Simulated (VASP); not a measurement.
# AlSi30 (a cell with a defect) in VASP: single point with PBE

Aim: the single point of AlSi30 (a cell with a defect) with PBE.

Program: VASP 6.6.1. These are calculated values, not measurements. Logs are shortened: lines on timing, memory, paths and dates and some standing lists are left out, and cuts for length are marked.

### 1 The cell of the first run

The cell holds a defect, 31 atoms: a = 9.474 Å, b = 9.474 Å, c = 9.474 Å, α = 109.47°, β = 109.47°, γ = 109.47°.

### 2 Single point, PBE, collinear spin

Contents of INCAR:

```
SYSTEM = AlSi30
PREC     = Accurate       ! precision mode
ENCUT    = 400            ! plane-wave cutoff, eV
EDIFF    = 1E-6           ! SCF threshold, eV
ISMEAR   = -1             ! smearing method
SIGMA    = 0.01           ! smearing width, eV
LREAL    = Auto         
LASPH    = .True.         ! aspherical terms in the spheres
NELM     = 200            ! most SCF steps
ALGO     = Normal         ! electronic algorithm
ISIF     = 2              ! what is computed and relaxed
LWAVE    = .False.        ! write WAVECAR
LCHARG   = .False.        ! write CHGCAR
ISPIN    = 2              ! spin polarisation
MAGMOM   = 0 0.02 0 0.01 0 0.02 0.02 0 0.03 0.05 0.02 0 0.01 0 0.03 0 0.01 0 0 0.02 0.02 0.05 0.01 0 0.01 0.02 0.02 0 0.02 0.01 0.01 ! initial moments
LORBIT   = 11             ! projections on sites
NUPDOWN  = 1.0            ! fixed moment
GGA      = PE             ! functional
NELECT   = 125.0        
NBANDS   = 86             ! bands
GGA_COMPAT= .False.
```

Contents of KPOINTS:

```
regular mesh
0
Gamma
  1 1 1
  0 0 0
```

Contents of POSCAR:

```
AlSi30
1.0
   -5.4697269702      5.4697269702      5.4697269702
    5.4697269702     -5.4697269702      5.4697269702
    5.4697269702      5.4697269702     -5.4697269702
Si Al
30 1
Direct
    0.0023410667     -0.0020518319      0.2459274588
    0.0034173593      0.2482275122     -0.0004476858
    0.0069183689      0.4994145456      0.7435452651
    0.0117876931      0.7451126057      0.4992513778
    0.2495379080     -0.0035545100     -0.0039523099
    0.2548762667      0.2504660775      0.7488220222
    0.2546964941      0.7506387578      0.2507215821
    0.5041312969      0.0012619836      0.7475891071
    0.4873725700      0.2628731496      0.4953752237
    0.4938412794      0.4988344128      0.2582562566
    0.5040017676      0.7485027382     -0.0019486003
    0.7526003333      0.0017525900      0.4990998339
    0.7665000853      0.2534246185      0.2532772220
    0.7519158291      0.4995260801     -0.0016669749
    0.7226343671      0.7354673637      0.7320028031
    0.0049731933     -0.0030050646      0.4977771375
    0.0336812515      0.2631405350      0.2643488400
    0.0056725875      0.4994151054     -0.0020408993
   -0.0100827385      0.7449461171      0.7429803426
    0.2529761304     -0.0021995902      0.2488949534
    0.2530291163      0.2498925207     -0.0013233087
    0.2637140616      0.4995904014      0.7379878300
    0.2697126982      0.7362380302      0.5008192466
    0.5071524170      0.0018450468      0.0002127230
    0.5025238169      0.2486074811      0.7457783641
    0.5024867429      0.7484797795      0.2483237685
    0.7548557629      0.0011449412      0.7508872272
    0.7450149874      0.2534050624      0.4971727988
    0.7501380851      0.4991274765      0.2525907306
    0.7538091683      0.7507486235     -0.0027273765
    0.3762234525      0.4999596177      0.4986916876
```

Potentials or basis: VASP PAW PBE potentials, release 64 (Si, Al).

Started as:

```sh
cat potpaw_PBE.64/Si/POTCAR potpaw_PBE.64/Al/POTCAR > POTCAR
mpirun -np 1 vasp_gam > vasp.out
```

OUTCAR:

```text
SYSTEM = AlSi30
   PREC = Accurate
   ENCUT = 400
   EDIFF = 1E-6
   ISMEAR = -1
   LREAL = Auto
   LASPH = .True.
   NELM = 200
   ISIF = 2
   ISPIN = 2
   LORBIT = 11
   NUPDOWN = 1.0
   GGA = PE
   NELECT = 125.0

 ion  position               nearest neighbor table
   1  0.002  0.998  0.246-  30 2.35  20 2.37  17 2.37  16 2.38
   2  0.003  0.248  1.000-  27 2.35  21 2.36  17 2.38  18 2.38
   3  0.007  0.499  0.744-  28 2.39  19 2.39  18 2.41  22 2.45
   4  0.012  0.745  0.499-  29 2.39  19 2.39  16 2.41  23 2.47
   5  0.250  0.996  0.996-  20 2.38  21 2.38  24 2.41  19 2.41
   6  0.255  0.250  0.749-  25 2.36  22 2.37  21 2.37  16 2.38
[... 22 lines left out ...]
  29  0.750  0.499  0.253-  13 2.39   4 2.39  14 2.42  10 2.45
  30  0.754  0.751  0.997-   1 2.35  11 2.36  14 2.38  15 2.38
  31  0.376  0.500  0.499-  17 2.74  23 2.74  15 2.76   9 2.78  22 2.81  10 2.85

  LATTYP: Found a body centered cubic cell.
 ALAT       =    10.9394539404

  Lattice vectors:

 A1 = (  -5.4697269702,   5.4697269702,   5.4697269702)
 A2 = (   5.4697269702,  -5.4697269702,   5.4697269702)
 A3 = (   5.4697269702,   5.4697269702,  -5.4697269702)

Analysis of symmetry for initial positions (statically):
=====================================================================
 Subroutine PRICEL returns:
 Original cell was already a primitive cell.

 Routine SETGRP: Setting up the symmetry group for a
 body centered cubic supercell.

 Subroutine GETGRP returns: Found  1 space group operations
 (whereof  1 operations were pure point group operations)
 out of a pool of 48 trial point group operations.

The static configuration has the point symmetry C_1 .

Analysis of symmetry for dynamics (positions and initial velocities):
=====================================================================
 Subroutine PRICEL returns:
 Original cell was already a primitive cell.

 Routine SETGRP: Setting up the symmetry group for a
 body centered cubic supercell.

 Subroutine GETGRP returns: Found  1 space group operations
 (whereof  1 operations were pure point group operations)
 out of a pool of 48 trial point group operations.

The dynamic configuration has the point symmetry C_1 .

Analysis of structural, dynamic, and magnetic symmetry:
=====================================================================
 Subroutine PRICEL returns:
 Original cell was already a primitive cell.

 Routine SETGRP: Setting up the symmetry group for a
 body centered cubic supercell.

 Subroutine GETGRP returns: Found  1 space group operations
 (whereof  1 operations were pure point group operations)
 out of a pool of 48 trial point group operations.

The overall configuration has the point symmetry C_1 .

 Subroutine INISYM returns: Found  1 space group operations
 (whereof  1 operations are pure point group operations),
 and found     1 'primitive' translations

----------------------------------------------------------------------------------------

                                     Primitive cell

  volume of cell :     654.5713

  direct lattice vectors                    reciprocal lattice vectors
    -5.469726970  5.469726970  5.469726970     0.000000000  0.091412241  0.091412241
     5.469726970 -5.469726970  5.469726970     0.091412241  0.000000000  0.091412241
     5.469726970  5.469726970 -5.469726970     0.091412241  0.091412241  0.000000000

  length of vectors
     9.473845016  9.473845016  9.473845016     0.129276431  0.129276431  0.129276431

  position of ions in fractional coordinates (direct lattice)
     0.002341067  0.997948168  0.245927459
     0.003417359  0.248227512  0.999552314
     0.006918369  0.499414546  0.743545265
     0.011787693  0.745112606  0.499251378
     0.249537908  0.996445490  0.996047690
     0.254876267  0.250466078  0.748822022
[... 23 lines left out ...]
     0.753809168  0.750748624  0.997272624
     0.376223452  0.499959618  0.498691688

  ion indices of the primitive-cell ions
   primitive index   ion index
                 1           1
                 2           2
                 3           3
                 4           4
                 5           5
                 6           6
[... 23 lines left out ...]
                30          30
                31          31

----------------------------------------------------------------------------------------

 KPOINTS: regular mesh

Automatic generation of k-mesh.
 Grid dimensions read from file:
 generate k-points for:    1    1    1

 Generating k-lattice:

  Cartesian coordinates                     Fractional coordinates (reciprocal lattice)
     0.000000000  0.091412241  0.091412241     1.000000000  0.000000000  0.000000000
     0.091412241  0.000000000  0.091412241     0.000000000  1.000000000  0.000000000
     0.091412241  0.091412241  0.000000000     0.000000000  0.000000000  1.000000000

  Length of vectors
     0.129276431  0.129276431  0.129276431

  Shift w.r.t. Gamma in fractional coordinates (k-lattice)
     0.000000000  0.000000000  0.000000000

 Subroutine IBZKPT returns following result:
 ===========================================

 Found      1 irreducible k-points:

 Following reciprocal coordinates:
            Coordinates               Weight
  0.000000  0.000000  0.000000      1.000000
   k-points           NKPTS =      1   k-points in BZ     NKDIM =      1   number of bands    NBANDS=     86
   number of dos      NEDOS =    301   number of ions     NIONS =     31
   total plane-waves  NPLWV = 262144
   dimension x,y,z NGX =    64 NGY =   64 NGZ =   64
   dimension x,y,z NGXF=   128 NGYF=  128 NGZF=  128
   ions per type =              30   1
   NGX,Y,Z   is equivalent  to a cutoff of  11.23, 11.23, 11.23 a.u.
   NGXF,Y,Z  is equivalent  to a cutoff of  22.46, 22.46, 22.46 a.u.
 SYSTEM =  AlSi30
   PREC   = accura    normal or accurate (medium, high low for compatibility)
   ISTART =      0    job   : 0-new  1-cont  2-samecut
   ICHARG =      2    charge: 1-file 2-atom 10-const
   ISPIN  =      2    spin polarized calculation?
   LNONCOLLINEAR =      F non collinear calculations
   LSORBIT =      F    spin-orbit coupling
   LASPH  =      T    aspherical Exc in radial PAW
   ENCUT  =  400.0 eV  29.40 Ry    5.42 a.u.  15.45 15.45 15.45*2*pi/ulx,y,z
   NELM   =    200;   NELMIN=  2; NELMDL= -5     # of ELM steps
   EDIFF  = 0.1E-05   stopping-criterion for ELM
   LREAL  =      T    real-space projection
   EDIFFG = 0.1E-04   stopping-criterion for IOM
   NSW    =      0    number of steps for IOM
   IBRION =     -1    ionic relax: 0-MD 1-quasi-New 2-CG
   NFREE  =      0    steps in history (QN), initial steepest desc. (CG)
   ISIF   =      2    stress and relaxation
   ISYM   =      2    0-nonsym 1-usesym 2-fastsym
   POTIM  = 0.5000    time-step for ionic-motion
   TEBEG  =    0.0;   TEEND  =   0.0 temperature during run
   PSTRESS=    0.0 pullay stress
   NELECT =     125.0000    total number of electrons
   NUPDOWN=       1.0000    fix difference up-down
   EMIN   =  10.00;   EMAX   =-10.00  energy-range for DOS
   EFERMI =   0.00;   METHOD = LEGACY
   ISMEAR =    -1;   SIGMA  =   0.01  broadening in eV -4-tet -1-fermi 0-gaus
   EFERMI_NEDOS =   21; number of points for ismear=-14 and -15
   IALGO  =     38    algorithm
   IMIX   =      4    mixing-type and parameters
     AMIX     =   0.40;   BMIX     =  1.00
     AMIX_MAG =   1.60;   BMIX_MAG =  1.00
  volume/ion in A,a.u.               =      21.12       142.49
  Fermi-wavevector in a.u.,A,eV,Ry     =   0.942741  1.781523 12.092329  0.888761
  Thomas-Fermi vector in A             =   2.070380
   LORBIT       =     11    0 simple, 1 ext, 2 COOP (PROOUT), +10 PAW based schemes
   GGA     = PE    functional components
   LHFCALC =     F    Hartree Fock is set to
   AEXX    =    0.0000 exact exchange contribution
   IVDW    =     0    specifies the selected vdW correction
   LEPSILON=     F    determine dielectric tensor
   LRPA    =     F    only Hartree local field effects (RPA)
 spin polarized calculation
  energy-cutoff  :      400.00
  volume of cell :      654.57
 maximum number of plane-waves:      5997
 NGX is ok and might be reduce to    64
   NGX = 31   NGY = 31   NGZ = 31

 number of electron     125.0000001 magnetization       1.0000022

 Free energy of the ion-electron system (eV)
  ---------------------------------------------------
  ext. energy  EPLUGINS =         0.00000000
  ---------------------------------------------------
  free energy    TOTEN  =      -148.56970712 eV

  energy without entropy =     -148.56623461  energy(sigma->0) =     -148.56797086

 E-fermi :   5.9991     XC(G=0):  -9.2847

 val. band max:        5.9615955438   @ k =   0.0000   0.0000   0.0000
 cond. band min:       6.0319602820   @ k =   0.0000   0.0000   0.0000
 fundamental gap:      0.0703647382
 Fermi energy:         5.9840282023

 spin component 1

 k-point     1 :       0.0000    0.0000    0.0000
  band No.  band energies     occupation
      1      -6.3318      1.00000
      2      -4.5130      1.00000
      3      -4.5053      1.00000
      4      -4.4992      1.00000
      5      -4.4912      1.00000
      6      -4.4320      1.00000
[... 66 lines left out ...]
     73       7.7319      0.00000
     74       7.7552      0.00000
 Fermi energy:         5.9991118593

 spin component 2

 k-point     1 :       0.0000    0.0000    0.0000
  band No.  band energies     occupation
      1      -6.3025      1.00000
      2      -4.4757      1.00000
      3      -4.4748      1.00000
      4      -4.4730      1.00000
      5      -4.4699      1.00000
      6      -4.4063      1.00000
[... 66 lines left out ...]
     73       7.7581      0.00000
     74       7.7788      0.00000
 [bands above 74 left out]

------------------------ aborting loop because EDIFF is reached ----------------------------------------

  FORCE on cell =-STRESS in cart. coord.  units (eV):
  Direction    XX          YY          ZZ          XY          YZ          ZX
  --------------------------------------------------------------------------------------
  -------------------------------------------------------------------------------------
  Total        9.7175044     10.2054483      9.7466128      8.2326720     -8.1875100      8.3808774
  in kB       23.7852869     24.9796146     23.8565347     20.1509006    -20.0403587     20.5136590
  external PRESSURE =      24.2071454 kB  Pullay stress =       0.0000000 kB

 VOLUME and BASIS-vectors are now :
 -----------------------------------------------------------------------------
  energy-cutoff  :      400.00
  volume of cell :      654.57
      direct lattice vectors                 reciprocal lattice vectors
    -5.469726970  5.469726970  5.469726970     0.000000000  0.091412241  0.091412241
     5.469726970 -5.469726970  5.469726970     0.091412241  0.000000000  0.091412241
     5.469726970  5.469726970 -5.469726970     0.091412241  0.091412241  0.000000000

 POSITION                                       TOTAL-FORCE (eV/Angst)
 -----------------------------------------------------------------------------------
      6.79086     -4.10054      4.12615         0.286296      0.426921     -0.040791
      6.80632      4.12823     -4.09085         0.210157     -0.021310      0.356701
      6.76081      1.37317     -1.29749         0.112564     -0.148574     -0.120165
      6.74186     -1.28032      1.40927         0.051826     -0.102727     -0.188585
      9.53349      1.36273      1.36708         0.106356      0.055283      0.133235
      4.07173      4.11997     -1.33177        -0.256348     -0.328097      0.044523
[... 23 lines left out ...]
      5.43807      5.47155      2.77471        -0.228754      0.017485     -0.361693
      3.40451      2.05090      2.06477        -0.004910      0.034744      0.010589
 -----------------------------------------------------------------------------------
    total drift:                                0.011710     -0.009718     -0.011370

  FREE ENERGIE OF THE ION-ELECTRON SYSTEM (eV)
  ---------------------------------------------------
  free  energy   TOTEN  =      -148.5697071153 eV

  energy  without entropy=     -148.5662346103  energy(sigma->0) =     -148.56797086

 total charge

# of ion       s       p       d       tot
------------------------------------------
    1        0.746   0.955   0.000   1.701
    2        0.748   0.948   0.000   1.696
    3        0.746   0.918   0.000   1.665
    4        0.748   0.914   0.000   1.662
    5        0.743   0.919   0.000   1.662
    6        0.750   0.941   0.000   1.691
[... 23 lines left out ...]
   30        0.748   0.948   0.000   1.696
   31        0.402   0.302   0.000   0.704
--------------------------------------------------
tot         22.999  27.922   0.000  50.921

 magnetization (x)

# of ion       s       p       d       tot
------------------------------------------
    1        0.005   0.003   0.000   0.008
    2        0.002   0.010   0.000   0.012
    3        0.003   0.002   0.000   0.006
    4        0.001   0.003   0.000   0.004
    5       -0.001  -0.000   0.000  -0.001
    6        0.000   0.014   0.000   0.015
[... 23 lines left out ...]
   30        0.001   0.011   0.000   0.012
   31       -0.003  -0.002   0.000  -0.005
--------------------------------------------------
tot          0.071   0.240   0.000   0.312
```

Run time: 4.3 min. Hardware: 1 thread of Intel Xeon 8481C, shared host; peak memory 0.73 GiB.

Results:

- Free energy: -148.5697 eV
- Largest force: 0.524 eV/Å
- Net moment: 1.00 μB per cell
- Site moments: Si +0.01, +0.00, -0.00, +0.02, +0.04 (each value once); Al -0.01 μB
- Valence electrons inside the program's atomic spheres: Si 1.70, 1.67, 1.66, 1.69, 1.65 (each value once); Al 0.70

Forces on the atoms (eV/Å):
```
Si   0.286  0.427 -0.041
Si   0.210 -0.021  0.357
Si   0.113 -0.149 -0.120
Si   0.052 -0.103 -0.189
Si   0.106  0.055  0.133
Si  -0.256 -0.328  0.045
Si  -0.331 -0.007 -0.233
Si   0.032  0.409 -0.310
Si   0.185 -0.090 -0.103
Si   0.224 -0.095 -0.206
Si  -0.041 -0.332  0.265
Si  -0.132  0.056 -0.100
Si   0.205 -0.103 -0.064
Si  -0.140 -0.108  0.140
Si   0.116 -0.100 -0.176
Si   0.155 -0.058  0.107
Si  -0.105  0.073  0.155
Si   0.160  0.118 -0.142
Si  -0.197  0.102  0.064
Si  -0.047 -0.415  0.308
Si   0.034  0.329 -0.269
Si  -0.214  0.103  0.204
Si  -0.172  0.082  0.119
Si  -0.109 -0.053 -0.133
Si   0.349  0.007  0.212
Si   0.264  0.313 -0.047
Si  -0.305 -0.423  0.050
Si  -0.076  0.107  0.190
Si  -0.134  0.153  0.134
Si  -0.229  0.017 -0.362
Al  -0.005  0.035  0.011
```

Caveat: the k points lie up to 0.81 Å⁻¹ apart, too coarse for converged energies, forces and pressures; the cell carries a net charge on a neutralising background, which shifts energy and pressure; the cell is charged against a uniform background, so pressure and absolute levels hang on convention; the total moment is fixed, so each spin has its own Fermi level and the state may be an excited one.
